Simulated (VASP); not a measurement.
# FeCo (Pm-3m) in VASP: further runs

Runs on FeCo. Level: PBE. Tasks: single point.

Everything below comes from runs of VASP 6.6.1. Logs are shortened: lines on timing, memory, paths and dates and some standing lists are left out, and cuts for length are marked.

## Step 1: The cell of the first run

The structure is cubic, space group Pm-3m (No. 221). The conventional cell has a = 2.738 Å, b = 2.738 Å, c = 2.738 Å, α = 90.00°, β = 90.00°, γ = 90.00°. Within 3.1 Å of Fe (site symmetry m-3m) lie 8 Co at 2.37 Å and 6 Fe at 2.74 Å. Co (site symmetry m-3m) has 8 Fe at 2.37 Å and 6 Co at 2.74 Å within 3.1 Å.

## Step 2: Single point, PBE

File INCAR:

```
SYSTEM = FeCo
PREC = Accurate ; ENCUT = 520
EDIFF = 1E-7 ; ISMEAR = -1
SIGMA = 0.05 ; LREAL = .FALSE.
LASPH = .TRUE. ; NELM = 60
ALGO = Normal ; ISIF = 2
LWAVE = .FALSE. ; LCHARG = .FALSE.
GGA = PE ; NBANDS = 16
```

File KPOINTS:

```
Automatic mesh
0
G
  14 14 14
  0 0 0
```

File POSCAR:

```
FeCo
1.0
    2.7378173100      0.0000000000      0.0000000000
    0.0000000000      2.7378173100      0.0000000000
    0.0000000000      0.0000000000      2.7378173100
Fe Co
1 1
Direct
    0.5000000000      0.5000000000      0.5000000000
    0.0000000000      0.0000000000      0.0000000000
```

Potentials or basis: VASP PAW PBE potentials, release 64 (Fe, Co).

Run with:

```sh
$ cat potpaw_PBE.64/Fe/POTCAR potpaw_PBE.64/Co/POTCAR > POTCAR
$ mpirun -np 1 vasp_std > vasp.out
```

OUTCAR:

```text
SYSTEM = FeCo
   PREC = Accurate
   ENCUT = 520
   EDIFF = 1E-7
   ISMEAR = -1
   LREAL = .FALSE.
   LASPH = .TRUE.
   NELM = 60
   ISIF = 2
   GGA = PE

 ion  position               nearest neighbor table
   1  0.500  0.500  0.500-   2 2.37   2 2.37   2 2.37   2 2.37   2 2.37   2 2.37   2 2.37   2 2.37

   2  0.000  0.000  0.000-   1 2.37   1 2.37   1 2.37   1 2.37   1 2.37   1 2.37   1 2.37   1 2.37

  LATTYP: Found a simple cubic cell.
 ALAT       =     2.7378173100

  Lattice vectors:

 A1 = (   2.7378173100,   0.0000000000,   0.0000000000)
 A2 = (   0.0000000000,   2.7378173100,   0.0000000000)
 A3 = (   0.0000000000,   0.0000000000,   2.7378173100)

Analysis of symmetry for initial positions (statically):
=====================================================================
 Subroutine PRICEL returns:
 Original cell was already a primitive cell.

 Routine SETGRP: Setting up the symmetry group for a
 simple cubic supercell.

 Subroutine GETGRP returns: Found 48 space group operations
 (whereof 48 operations were pure point group operations)
 out of a pool of 48 trial point group operations.

The static configuration has the point symmetry O_h .

Analysis of symmetry for dynamics (positions and initial velocities):
=====================================================================
 Subroutine PRICEL returns:
 Original cell was already a primitive cell.

 Routine SETGRP: Setting up the symmetry group for a
 simple cubic supercell.

 Subroutine GETGRP returns: Found 48 space group operations
 (whereof 48 operations were pure point group operations)
 out of a pool of 48 trial point group operations.

The dynamic configuration has the point symmetry O_h .

 Subroutine INISYM returns: Found 48 space group operations
 (whereof 48 operations are pure point group operations),
 and found     1 'primitive' translations

----------------------------------------------------------------------------------------

                                     Primitive cell

  volume of cell :      20.5217

  direct lattice vectors                    reciprocal lattice vectors
     2.737817310  0.000000000  0.000000000     0.365254466  0.000000000  0.000000000
     0.000000000  2.737817310  0.000000000     0.000000000  0.365254466  0.000000000
     0.000000000  0.000000000  2.737817310     0.000000000  0.000000000  0.365254466

  length of vectors
     2.737817310  2.737817310  2.737817310     0.365254466  0.365254466  0.365254466

  position of ions in fractional coordinates (direct lattice)
     0.500000000  0.500000000  0.500000000
     0.000000000  0.000000000  0.000000000

  ion indices of the primitive-cell ions
   primitive index   ion index
                 1           1
                 2           2

----------------------------------------------------------------------------------------

 KPOINTS: Automatic mesh

Automatic generation of k-mesh.
 Grid dimensions read from file:
 generate k-points for:   14   14   14

 Generating k-lattice:

  Cartesian coordinates                     Fractional coordinates (reciprocal lattice)
     0.026089605  0.000000000  0.000000000     0.071428571  0.000000000  0.000000000
     0.000000000  0.026089605  0.000000000     0.000000000  0.071428571  0.000000000
     0.000000000  0.000000000  0.026089605     0.000000000  0.000000000  0.071428571

  Length of vectors
     0.026089605  0.026089605  0.026089605

  Shift w.r.t. Gamma in fractional coordinates (k-lattice)
     0.000000000  0.000000000  0.000000000

 Subroutine IBZKPT returns following result:
 ===========================================

 Found    120 irreducible k-points:

 Following reciprocal coordinates:
            Coordinates               Weight
  0.000000  0.000000  0.000000      1.000000
  0.071429  0.000000  0.000000      6.000000
  0.142857  0.000000  0.000000      6.000000
  0.214286  0.000000  0.000000      6.000000
  0.285714  0.000000  0.000000      6.000000
  0.357143  0.000000  0.000000      6.000000
[... 16 lines left out ...]
  0.285714  0.214286  0.000000     24.000000
  0.357143  0.214286  0.000000     24.000000
 [... further k-points ...]
   k-points           NKPTS =    120   k-points in BZ     NKDIM =    120   number of bands    NBANDS=     16
   number of dos      NEDOS =    301   number of ions     NIONS =      2
   total plane-waves  NPLWV =   8000
   dimension x,y,z NGX =    20 NGY =   20 NGZ =   20
   dimension x,y,z NGXF=    40 NGYF=   40 NGZF=   40
   ions per type =               1   1
   NGX,Y,Z   is equivalent  to a cutoff of  12.14, 12.14, 12.14 a.u.
   NGXF,Y,Z  is equivalent  to a cutoff of  24.29, 24.29, 24.29 a.u.
 SYSTEM =  FeCo
   PREC   = accura    normal or accurate (medium, high low for compatibility)
   ISTART =      0    job   : 0-new  1-cont  2-samecut
   ICHARG =      2    charge: 1-file 2-atom 10-const
   ISPIN  =      1    spin polarized calculation?
   LNONCOLLINEAR =      F non collinear calculations
   LSORBIT =      F    spin-orbit coupling
   LASPH  =      T    aspherical Exc in radial PAW
   ENCUT  =  520.0 eV  38.22 Ry    6.18 a.u.   5.09  5.09  5.09*2*pi/ulx,y,z
   NELM   =     60;   NELMIN=  2; NELMDL= -5     # of ELM steps
   EDIFF  = 0.1E-06   stopping-criterion for ELM
   LREAL  =      F    real-space projection
   EDIFFG = 0.1E-05   stopping-criterion for IOM
   NSW    =      0    number of steps for IOM
   IBRION =     -1    ionic relax: 0-MD 1-quasi-New 2-CG
   NFREE  =      0    steps in history (QN), initial steepest desc. (CG)
   ISIF   =      2    stress and relaxation
   ISYM   =      2    0-nonsym 1-usesym 2-fastsym
   POTIM  = 0.5000    time-step for ionic-motion
   TEBEG  =    0.0;   TEEND  =   0.0 temperature during run
   PSTRESS=    0.0 pullay stress
   NELECT =      17.0000    total number of electrons
   NUPDOWN=      -1.0000    fix difference up-down
   EMIN   =  10.00;   EMAX   =-10.00  energy-range for DOS
   EFERMI =   0.00;   METHOD = LEGACY
   ISMEAR =    -1;   SIGMA  =   0.05  broadening in eV -4-tet -1-fermi 0-gaus
   EFERMI_NEDOS =   21; number of points for ismear=-14 and -15
   IALGO  =     38    algorithm
   IMIX   =      4    mixing-type and parameters
     AMIX     =   0.40;   BMIX     =  1.00
     AMIX_MAG =   1.60;   BMIX_MAG =  1.00
  volume/ion in A,a.u.               =      10.26        69.24
  Fermi-wavevector in a.u.,A,eV,Ry     =   1.537517  2.905486 32.163620  2.363959
  Thomas-Fermi vector in A             =   2.644015
   LORBIT       =      0    0 simple, 1 ext, 2 COOP (PROOUT), +10 PAW based schemes
   GGA     = PE    functional components
   LHFCALC =     F    Hartree Fock is set to
   AEXX    =    0.0000 exact exchange contribution
   IVDW    =     0    specifies the selected vdW correction
   LEPSILON=     F    determine dielectric tensor
   LRPA    =     F    only Hartree local field effects (RPA)
 non-spin polarized calculation
  energy-cutoff  :      520.00
  volume of cell :       20.52
 maximum number of plane-waves:       564
   NGX = 11   NGY = 11   NGZ = 11

 number of electron      16.9999998 magnetization

 Free energy of the ion-electron system (eV)
  ---------------------------------------------------
  ext. energy  EPLUGINS =         0.00000000
  ---------------------------------------------------
  free energy    TOTEN  =       -14.34571500 eV

  energy without entropy =      -14.28613879  energy(sigma->0) =      -14.31592689

 E-fermi :   8.9296     XC(G=0): -13.7472

 val. band max:        8.9288097553   @ k =   0.2857   0.2143   0.0000
 cond. band min:       8.9360229820   @ k =   0.2143   0.0714   0.0000
 fundamental gap:      0.0072132267
 Fermi energy:         8.9295512794

 k-point     1 :       0.0000    0.0000    0.0000
  band No.  band energies     occupation
      1      -0.1102      2.00000
      2       4.3124      2.00000
      3       4.3124      2.00000
      4       7.0609      2.00000
      5       7.0609      2.00000
      6       7.0609      2.00000
[... 8 lines left out ...]
     15      25.8892      0.00000
     16      25.8892      0.00000

 k-point     2 :       0.0714    0.0000    0.0000
  band No.  band energies     occupation
      1       0.0036      2.00000
      2       4.3615      2.00000
      3       4.3649      2.00000
      4       7.0583      2.00000
      5       7.0583      2.00000
      6       7.0929      2.00000
[... 8 lines left out ...]
     15      25.9159      0.00000
     16      26.4513      0.00000

 k-point     3 :       0.1429    0.0000    0.0000
  band No.  band energies     occupation
      1       0.3402      2.00000
      2       4.4961      2.00000
      3       4.5203      2.00000
      4       7.0542      2.00000
      5       7.0542      2.00000
      6       7.1872      2.00000
[... 8 lines left out ...]
     15      25.9981      0.00000
     16      27.4133      0.00000

 k-point     4 :       0.2143    0.0000    0.0000
  band No.  band energies     occupation
      1       0.8836      2.00000
      2       4.6770      2.00000
      3       4.7726      2.00000
      4       7.0597      2.00000
      5       7.0597      2.00000
      6       7.3392      2.00000
[... 8 lines left out ...]
     15      26.1424      0.00000
     16      28.0967      0.00000
[... 324 lines left out ...]
 k-point    22 :       0.2143    0.2143    0.0000
  band No.  band energies     occupation
      1       1.7753      2.00000
      2       4.9228      2.00000
      3       5.2248      2.00000
      4       6.5543      2.00000
      5       6.8894      2.00000
      6       7.7853      2.00000
[... 8 lines left out ...]
     15      27.1723      0.00000
     16      27.6931      0.00000

 k-point    23 :       0.2857    0.2143    0.0000
  band No.  band energies     occupation
      1       2.3931      2.00000
      2       4.9696      2.00000
      3       5.5517      2.00000
      4       6.4463      2.00000
      5       6.8533      2.00000
      6       7.4408      2.00000
[... 8 lines left out ...]
     15      25.9918      0.00000
     16      27.3974      0.00000

 k-point    24 :       0.3571    0.2143    0.0000
  band No.  band energies     occupation
      1       3.0775      2.00000
      2       4.9062      2.00000
      3       5.9010      2.00000
      4       6.4071      2.00000
      5       6.8323      2.00000
      6       7.0836      2.00000
[... 8 lines left out ...]
     15      25.2007      0.00000
     16      27.6728      0.00000

 [... further k-points ...]
[... 5 lines left out ...]
  --------------------------------------------------------------------------------------
  -------------------------------------------------------------------------------------
  Total        0.7880126      0.7880126      0.7880126     -0.0000000     -0.0000000      0.0000000
  in kB       61.5219878     61.5219878     61.5219878     -0.0000000     -0.0000000      0.0000000
  external PRESSURE =      61.5219878 kB  Pullay stress =       0.0000000 kB

 VOLUME and BASIS-vectors are now :
 -----------------------------------------------------------------------------
  energy-cutoff  :      520.00
  volume of cell :       20.52
      direct lattice vectors                 reciprocal lattice vectors
     2.737817310  0.000000000  0.000000000     0.365254466  0.000000000  0.000000000
     0.000000000  2.737817310  0.000000000     0.000000000  0.365254466  0.000000000
     0.000000000  0.000000000  2.737817310     0.000000000  0.000000000  0.365254466

 POSITION                                       TOTAL-FORCE (eV/Angst)
 -----------------------------------------------------------------------------------
      1.36891      1.36891      1.36891         0.000000      0.000000      0.000000
      0.00000      0.00000      0.00000         0.000000      0.000000      0.000000
 -----------------------------------------------------------------------------------
    total drift:                               -0.000000      0.000000     -0.000000

  FREE ENERGIE OF THE ION-ELECTRON SYSTEM (eV)
  ---------------------------------------------------
  free  energy   TOTEN  =       -14.3457150019 eV

  energy  without entropy=      -14.2861387854  energy(sigma->0) =      -14.31592689
```

Run time: 25 s. Hardware: 1 thread of Intel Xeon Platinum 8559C (Emerald Rapids), shared host; peak memory 0.16 GiB.

Results:

```
Free energy            : -14.3457 eV
Pressure               : 6.2 GPa
Band gap on the k mesh : zero (an odd number of electrons rules out a gap without spin polarisation)
```

Levels at points of the mesh, in eV from the Fermi level:
| k point | band 6 | band 7 | band 8 | band 9 | band 10 | band 11 |
| --- | --- | --- | --- | --- | --- | --- |
| (0.00, 0.00, 0.00) | -1.87 | -0.15 | -0.15 | 0.90 | 0.90 | 0.90 |
| (0.50, 0.00, 0.00) | -1.56 | -1.23 | -1.23 | -0.76 | -0.28 | 0.80 |
| (0.50, 0.50, 0.00) | -0.17 | -0.09 | 0.36 | 0.47 | 0.47 | 1.19 |
| (0.50, 0.50, 0.50) | -3.03 | -0.13 | -0.13 | 0.40 | 0.40 | 9.38 |

Caveat: the cell is squeezed below the rest volume of this level; the run has no spin polarisation. Spin polarisation is off, so any magnetic state and its effect on volume and gap are missing.

## Step 3: Single point, PBE, collinear spin, ferromagnetic start

This run uses another cell than the first one, of 11.66 Å³/atom.

File INCAR:

```
SYSTEM = FeCo
PREC = Accurate
ENCUT = 520
EDIFF = 1E-7
ISMEAR = -1
SIGMA = 0.05
LREAL = .FALSE.
LASPH = .TRUE.
NELM = 150
ALGO = Normal
ISIF = 2
LWAVE = .FALSE.
LCHARG = .TRUE.
ISPIN = 2
MAGMOM = 0.84 0.6
LORBIT = 11
LMAXMIX = 4
GGA = PE
LELF = .TRUE.
LVHAR = .TRUE.
NBANDS = 20
```

KPOINTS is that of step 2.

File POSCAR:

```
FeCo
1.0
    2.8570000000      0.0000000000      0.0000000000
    0.0000000000      2.8570000000      0.0000000000
    0.0000000000      0.0000000000      2.8570000000
Fe Co
1 1
Direct
    0.5000000000      0.5000000000      0.5000000000
    0.0000000000      0.0000000000      0.0000000000
```

Potentials or basis: VASP PAW PBE potentials, release 64 (Fe, Co).

Run with:

```sh
$ cat potpaw_PBE.64/Fe/POTCAR potpaw_PBE.64/Co/POTCAR > POTCAR
$ mpirun -np 1 vasp_std > vasp.out
```

Run time: 79 s. Hardware: 1 thread of Intel Xeon Platinum 8559C (Emerald Rapids), shared host; peak memory 0.22 GiB.

Results (log left out):

```
Free energy                                           : -15.4073 eV
Pressure                                              : -2.9 GPa
Net moment                                            : 4.54 μB per cell
Site moments                                          : Fe +2.79; Co +1.77 μB
Valence electrons inside the program's atomic spheres : Fe 7.12; Co 8.21
```

Levels at points of the mesh, in eV from the Fermi level:
Spin up:
| k point | band 7 | band 8 | band 9 | band 10 | band 11 | band 12 | band 13 | band 14 | band 15 | band 16 |
| --- | --- | --- | --- | --- | --- | --- | --- | --- | --- | --- |
| (0.00, 0.00, 0.00) | -2.04 | -2.04 | -0.95 | -0.95 | -0.95 | 8.99 | 8.99 | 8.99 | 14.53 | 14.53 |
| (0.50, 0.00, 0.00) | -2.58 | -2.58 | -2.12 | -1.97 | -0.93 | -0.68 | 15.78 | 15.78 | 15.95 | 15.95 |
| (0.50, 0.50, 0.00) | -1.90 | -1.80 | -0.71 | -0.71 | -0.15 | -0.15 | 5.94 | 6.13 | 17.58 | 17.58 |
| (0.50, 0.50, 0.50) | -1.93 | -1.93 | -1.77 | -1.77 | 7.51 | 7.51 | 7.51 | 7.59 | 7.59 | 7.59 |
Spin down:
| k point | band 3 | band 4 | band 5 | band 6 | band 7 | band 8 | band 9 | band 10 |
| --- | --- | --- | --- | --- | --- | --- | --- | --- |
| (0.00, 0.00, 0.00) | -3.45 | -1.17 | -1.17 | -1.17 | 0.78 | 0.78 | 1.46 | 1.46 |
| (0.50, 0.00, 0.00) | -1.62 | -1.14 | -1.14 | -1.13 | -0.40 | -0.30 | -0.30 | 0.64 |
| (0.50, 0.50, 0.00) | -2.27 | -2.27 | -0.07 | -0.07 | 0.49 | 0.57 | 0.76 | 1.43 |
| (0.50, 0.50, 0.50) | -2.60 | -2.21 | -2.21 | -2.21 | 0.61 | 0.61 | 1.48 | 1.48 |
